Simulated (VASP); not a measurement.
# NbAl3 (I4/mmm) in VASP: single point with PBEsol

Aim: the single point of NbAl3 with PBEsol.

All numbers are computed with VASP 6.6.1; they aren't measurements. Logs are shortened: lines on timing, memory, paths and dates and some standing lists are left out, and cuts for length are marked.

**1. The cell of the first run**

The structure is tetragonal, space group I4/mmm (No. 139). The conventional cell has a = 3.834 Å, b = 3.834 Å, c = 8.585 Å, α = 90.00°, β = 90.00°, γ = 90.00°. Within 3.6 Å of Al (site symmetry 4/mmm) lie 4 Nb at 2.71 Å and 8 Al at 2.88 Å. Within 3.6 Å of Al (site symmetry -4m2) lie 8 Al at 2.71 to 2.88 Å and 4 Nb at 2.88 Å. Within 3.6 Å of Nb (site symmetry 4/mmm) lie 12 Al at 2.71 to 2.88 Å.

**2. Single point, PBEsol**

INCAR reads:

```
SYSTEM = NbAl3
PREC     = Accurate       ! precision mode
ENCUT    = 520            ! plane-wave cutoff, eV
EDIFF    = 1E-6           ! SCF threshold, eV
ISMEAR   = -1             ! smearing method
SIGMA    = 0.1            ! smearing width, eV
LREAL    = .FALSE.        ! projectors in reciprocal space
LASPH    = .TRUE.         ! aspherical terms in the spheres
NELM     = 100            ! most SCF steps
ALGO     = Normal         ! electronic algorithm
ISIF     = 2              ! what is computed and relaxed
LWAVE    = .FALSE.        ! write WAVECAR
LCHARG   = .FALSE.        ! write CHGCAR
GGA      = PS             ! functional
NBANDS   = 19             ! bands
```

KPOINTS reads:

```
regular mesh
0
G
  8 8 8
  0 0 0
```

POSCAR reads:

```
NbAl3
1.0
   -1.9169829200      1.9169829200      4.2924503500
    1.9169829200     -1.9169829200      4.2924503500
    1.9169829200      1.9169829200     -4.2924503500
Al Nb
3 1
Direct
    0.5000000000      0.5000000000      0.0000000000
    0.7500000000      0.2500000000      0.5000000000
    0.2500000000      0.7500000000      0.5000000000
    0.0000000000      0.0000000000      0.0000000000
```

Potentials or basis: VASP PAW PBE potentials, release 64 (Al, Nb_sv).

Started as:

```sh
cat potpaw_PBE.64/Al/POTCAR potpaw_PBE.64/Nb_sv/POTCAR > POTCAR
mpirun -np 1 vasp_std > vasp.out
```

OUTCAR:

```text
SYSTEM = NbAl3
   PREC = Accurate
   ENCUT = 520
   EDIFF = 1E-6
   ISMEAR = -1
   LREAL = .FALSE.
   LASPH = .TRUE.
   NELM = 100
   ISIF = 2
   GGA = PS

 ion  position               nearest neighbor table
   1  0.500  0.500  0.000-   4 2.71   4 2.71   4 2.71   4 2.71   3 2.88   2 2.88   3 2.88   2 2.88
                             3 2.88   3 2.88   2 2.88   2 2.88
   2  0.750  0.250  0.500-   3 2.71   3 2.71   3 2.71   3 2.71   4 2.88   1 2.88   4 2.88   1 2.88
                             1 2.88   1 2.88   4 2.88   4 2.88
   3  0.250  0.750  0.500-   2 2.71   2 2.71   2 2.71   2 2.71   4 2.88   1 2.88   4 2.88   1 2.88
                             4 2.88   4 2.88   1 2.88   1 2.88
   4  0.000  0.000  0.000-   1 2.71   1 2.71   1 2.71   1 2.71   3 2.88   2 2.88   3 2.88   2 2.88
                             2 2.88   2 2.88   3 2.88   3 2.88

  LATTYP: Found a body centered tetragonal cell.
 ALAT       =     3.8339658400
 C/A-ratio  =     2.2391698461

  Lattice vectors:

 A1 = (  -1.9169829200,   1.9169829200,   4.2924503500)
 A2 = (   1.9169829200,  -1.9169829200,   4.2924503500)
 A3 = (   1.9169829200,   1.9169829200,  -4.2924503500)

Analysis of symmetry for initial positions (statically):
=====================================================================
 Subroutine PRICEL returns:
 Original cell was already a primitive cell.

 Routine SETGRP: Setting up the symmetry group for a
 body centered tetragonal supercell.

 Subroutine GETGRP returns: Found 16 space group operations
 (whereof 16 operations were pure point group operations)
 out of a pool of 16 trial point group operations.

The static configuration has the point symmetry D_4h.

Analysis of symmetry for dynamics (positions and initial velocities):
=====================================================================
 Subroutine PRICEL returns:
 Original cell was already a primitive cell.

 Routine SETGRP: Setting up the symmetry group for a
 body centered tetragonal supercell.

 Subroutine GETGRP returns: Found 16 space group operations
 (whereof 16 operations were pure point group operations)
 out of a pool of 16 trial point group operations.

The dynamic configuration has the point symmetry D_4h.

 Subroutine INISYM returns: Found 16 space group operations
 (whereof 16 operations are pure point group operations),
 and found     1 'primitive' translations

----------------------------------------------------------------------------------------

                                     Primitive cell

  volume of cell :      63.0960

  direct lattice vectors                    reciprocal lattice vectors
    -1.916982920  1.916982920  4.292450350     0.000000000  0.260826528  0.116483584
     1.916982920 -1.916982920  4.292450350     0.260826528  0.000000000  0.116483584
     1.916982920  1.916982920 -4.292450350     0.260826528  0.260826528  0.000000000

  length of vectors
     5.076886550  5.076886550  5.076886550     0.285655217  0.285655217  0.368864414

  position of ions in fractional coordinates (direct lattice)
     0.500000000  0.500000000  0.000000000
     0.750000000  0.250000000  0.500000000
     0.250000000  0.750000000  0.500000000
     0.000000000  0.000000000  0.000000000

  ion indices of the primitive-cell ions
   primitive index   ion index
                 1           1
                 2           2
                 3           3
                 4           4

----------------------------------------------------------------------------------------

 KPOINTS: regular mesh

Automatic generation of k-mesh.
 Grid dimensions read from file:
 generate k-points for:    8    8    8

 Generating k-lattice:

  Cartesian coordinates                     Fractional coordinates (reciprocal lattice)
     0.000000000  0.032603316  0.014560448     0.125000000  0.000000000  0.000000000
     0.032603316  0.000000000  0.014560448     0.000000000  0.125000000  0.000000000
     0.032603316  0.032603316  0.000000000     0.000000000  0.000000000  0.125000000

  Length of vectors
     0.035706902  0.035706902  0.046108052

  Shift w.r.t. Gamma in fractional coordinates (k-lattice)
     0.000000000  0.000000000  0.000000000

 Subroutine IBZKPT returns following result:
 ===========================================

 Found     59 irreducible k-points:

 Following reciprocal coordinates:
            Coordinates               Weight
  0.000000  0.000000  0.000000      1.000000
  0.125000  0.000000  0.000000      8.000000
  0.250000  0.000000  0.000000      8.000000
  0.375000  0.000000 -0.000000      8.000000
  0.500000  0.000000  0.000000      4.000000
  0.125000  0.125000  0.000000      8.000000
[... 16 lines left out ...]
  0.250000  0.125000  0.125000     16.000000
  0.375000  0.125000  0.125000      8.000000
 [... further k-points ...]
   k-points           NKPTS =     59   k-points in BZ     NKDIM =     59   number of bands    NBANDS=     19
   number of dos      NEDOS =    301   number of ions     NIONS =      4
   total plane-waves  NPLWV =  64000
   dimension x,y,z NGX =    40 NGY =   40 NGZ =   40
   dimension x,y,z NGXF=    80 NGYF=   80 NGZF=   80
   ions per type =               3   1
   NGX,Y,Z   is equivalent  to a cutoff of  13.10, 13.10, 13.10 a.u.
   NGXF,Y,Z  is equivalent  to a cutoff of  26.20, 26.20, 26.20 a.u.
 SYSTEM =  NbAl3
   PREC   = accura    normal or accurate (medium, high low for compatibility)
   ISTART =      0    job   : 0-new  1-cont  2-samecut
   ICHARG =      2    charge: 1-file 2-atom 10-const
   ISPIN  =      1    spin polarized calculation?
   LNONCOLLINEAR =      F non collinear calculations
   LSORBIT =      F    spin-orbit coupling
   LASPH  =      T    aspherical Exc in radial PAW
   ENCUT  =  520.0 eV  38.22 Ry    6.18 a.u.   9.44  9.44  9.44*2*pi/ulx,y,z
   NELM   =    100;   NELMIN=  2; NELMDL= -5     # of ELM steps
   EDIFF  = 0.1E-05   stopping-criterion for ELM
   LREAL  =      F    real-space projection
   EDIFFG = 0.1E-04   stopping-criterion for IOM
   NSW    =      0    number of steps for IOM
   IBRION =     -1    ionic relax: 0-MD 1-quasi-New 2-CG
   NFREE  =      0    steps in history (QN), initial steepest desc. (CG)
   ISIF   =      2    stress and relaxation
   ISYM   =      2    0-nonsym 1-usesym 2-fastsym
   POTIM  = 0.5000    time-step for ionic-motion
   TEBEG  =    0.0;   TEEND  =   0.0 temperature during run
   PSTRESS=    0.0 pullay stress
   NELECT =      22.0000    total number of electrons
   NUPDOWN=      -1.0000    fix difference up-down
   EMIN   =  10.00;   EMAX   =-10.00  energy-range for DOS
   EFERMI =   0.00;   METHOD = LEGACY
   ISMEAR =    -1;   SIGMA  =   0.10  broadening in eV -4-tet -1-fermi 0-gaus
   EFERMI_NEDOS =   21; number of points for ismear=-14 and -15
   IALGO  =     38    algorithm
   IMIX   =      4    mixing-type and parameters
     AMIX     =   0.40;   BMIX     =  1.00
     AMIX_MAG =   1.60;   BMIX_MAG =  1.00
  volume/ion in A,a.u.               =      15.77       106.45
  Fermi-wavevector in a.u.,A,eV,Ry     =   1.152255  2.177446 18.064330  1.327691
  Thomas-Fermi vector in A             =   2.288907
   LORBIT       =      0    0 simple, 1 ext, 2 COOP (PROOUT), +10 PAW based schemes
   GGA     = PS    functional components
   LHFCALC =     F    Hartree Fock is set to
   AEXX    =    0.0000 exact exchange contribution
   IVDW    =     0    specifies the selected vdW correction
   LEPSILON=     F    determine dielectric tensor
   LRPA    =     F    only Hartree local field effects (RPA)
 non-spin polarized calculation
  energy-cutoff  :      520.00
  volume of cell :       63.10
 maximum number of plane-waves:      1735
 NGX is ok and might be reduce to    40
   NGX = 19   NGY = 19   NGZ = 19

 number of electron      22.0000000 magnetization

 Free energy of the ion-electron system (eV)
  ---------------------------------------------------
  ext. energy  EPLUGINS =         0.00000000
  ---------------------------------------------------
  free energy    TOTEN  =       -24.93150904 eV

  energy without entropy =      -24.91399368  energy(sigma->0) =      -24.92275136

 E-fermi :   9.5297     XC(G=0): -11.1700

 val. band max:        9.4274260485   @ k =  -0.3750   0.3750   0.3750
 cond. band min:       9.5302164544   @ k =  -0.3750   0.5000   0.3750
 fundamental gap:      0.1027904059
 Fermi energy:         9.5297198015

 k-point     1 :       0.0000    0.0000    0.0000
  band No.  band energies     occupation
      1     -44.9603      2.00000
      2     -21.1627      2.00000
      3     -21.1627      2.00000
      4     -21.0080      2.00000
      5      -0.9462      2.00000
      6       5.6625      2.00000
[... 11 lines left out ...]
     18      14.1166      0.00000
     19      15.7677      0.00000

 k-point     2 :       0.1250    0.0000    0.0000
  band No.  band energies     occupation
      1     -44.9599      2.00000
      2     -21.1730      2.00000
      3     -21.1620      2.00000
      4     -21.0075      2.00000
      5      -0.7395      2.00000
      6       5.3654      2.00000
[... 11 lines left out ...]
     18      14.7115      0.00000
     19      16.2916      0.00000

 k-point     3 :       0.2500    0.0000    0.0000
  band No.  band energies     occupation
      1     -44.9588      2.00000
      2     -21.1978      2.00000
      3     -21.1603      2.00000
      4     -21.0065      2.00000
      5      -0.1355      2.00000
      6       4.5787      2.00000
[... 11 lines left out ...]
     18      14.9920      0.00000
     19      15.5640      0.00000

 k-point     4 :       0.3750    0.0000   -0.0000
  band No.  band energies     occupation
      1     -44.9577      2.00000
      2     -21.2224      2.00000
      3     -21.1586      2.00000
      4     -21.0054      2.00000
      5       0.8177      2.00000
      6       3.3741      2.00000
[... 407 lines left out ...]
     18      16.0735      0.00000
     19      17.0064      0.00000

 k-point    23 :       0.2500    0.1250    0.1250
  band No.  band energies     occupation
      1     -44.9564      2.00000
      2     -21.2178      2.00000
      3     -21.1913      2.00000
      4     -21.0020      2.00000
      5       1.3920      2.00000
      6       3.8318      2.00000
[... 11 lines left out ...]
     18      16.0257      0.00000
     19      16.9463      0.00000

 k-point    24 :       0.3750    0.1250    0.1250
  band No.  band energies     occupation
      1     -44.9559      2.00000
      2     -21.2275      2.00000
      3     -21.1903      2.00000
      4     -21.0014      2.00000
      5       2.3752      2.00000
      6       2.7199      2.00000
[... 11 lines left out ...]
     18      15.4164      0.00000
     19      17.2567      0.00000

 [... further k-points ...]
[... 5 lines left out ...]
  --------------------------------------------------------------------------------------
  -------------------------------------------------------------------------------------
  Total       -0.4093114     -0.4093114     -0.3064463      0.0000000     -0.0000000     -0.0000000
  in kB      -10.3935212    -10.3935212     -7.7814974      0.0000000     -0.0000000     -0.0000000
  external PRESSURE =      -9.5228466 kB  Pullay stress =       0.0000000 kB

 VOLUME and BASIS-vectors are now :
 -----------------------------------------------------------------------------
  energy-cutoff  :      520.00
  volume of cell :       63.10
      direct lattice vectors                 reciprocal lattice vectors
    -1.916982920  1.916982920  4.292450350     0.000000000  0.260826528  0.116483584
     1.916982920 -1.916982920  4.292450350     0.260826528  0.000000000  0.116483584
     1.916982920  1.916982920 -4.292450350     0.260826528  0.260826528  0.000000000

 POSITION                                       TOTAL-FORCE (eV/Angst)
 -----------------------------------------------------------------------------------
      0.00000      0.00000      4.29245         0.000000     -0.000000     -0.000000
     -0.00000      1.91698      2.14623        -0.000000      0.000000     -0.000000
      1.91698     -0.00000      2.14623        -0.000000     -0.000000      0.000000
      0.00000      0.00000      0.00000         0.000000     -0.000000     -0.000000
 -----------------------------------------------------------------------------------
    total drift:                               -0.000000     -0.000000      0.000000

  FREE ENERGIE OF THE ION-ELECTRON SYSTEM (eV)
  ---------------------------------------------------
  free  energy   TOTEN  =       -24.9315090435 eV

  energy  without entropy=      -24.9139936811  energy(sigma->0) =      -24.92275136
```

It took 95 s on 1 thread of Intel Xeon Platinum 8259CL at 2.50GHz (Skylake/Cascade Lake), shared host; peak memory 0.26 GiB.

What came out:

| Item | Value |
| --- | --- |
| Free energy | -24.9315 eV |
| Pressure | -1.0 GPa |
| Band gap on the k mesh | zero (band 11 reaches 9.67 eV, above the bottom of band 12 at 9.37 eV) |

Stress tensor (GPa, compression positive):
```
-1.04  0.00  0.00
 0.00 -1.04  0.00
 0.00  0.00 -0.78
```

Caveat: the PAW data sets were made with another functional, which shifts forces and pressure a little.
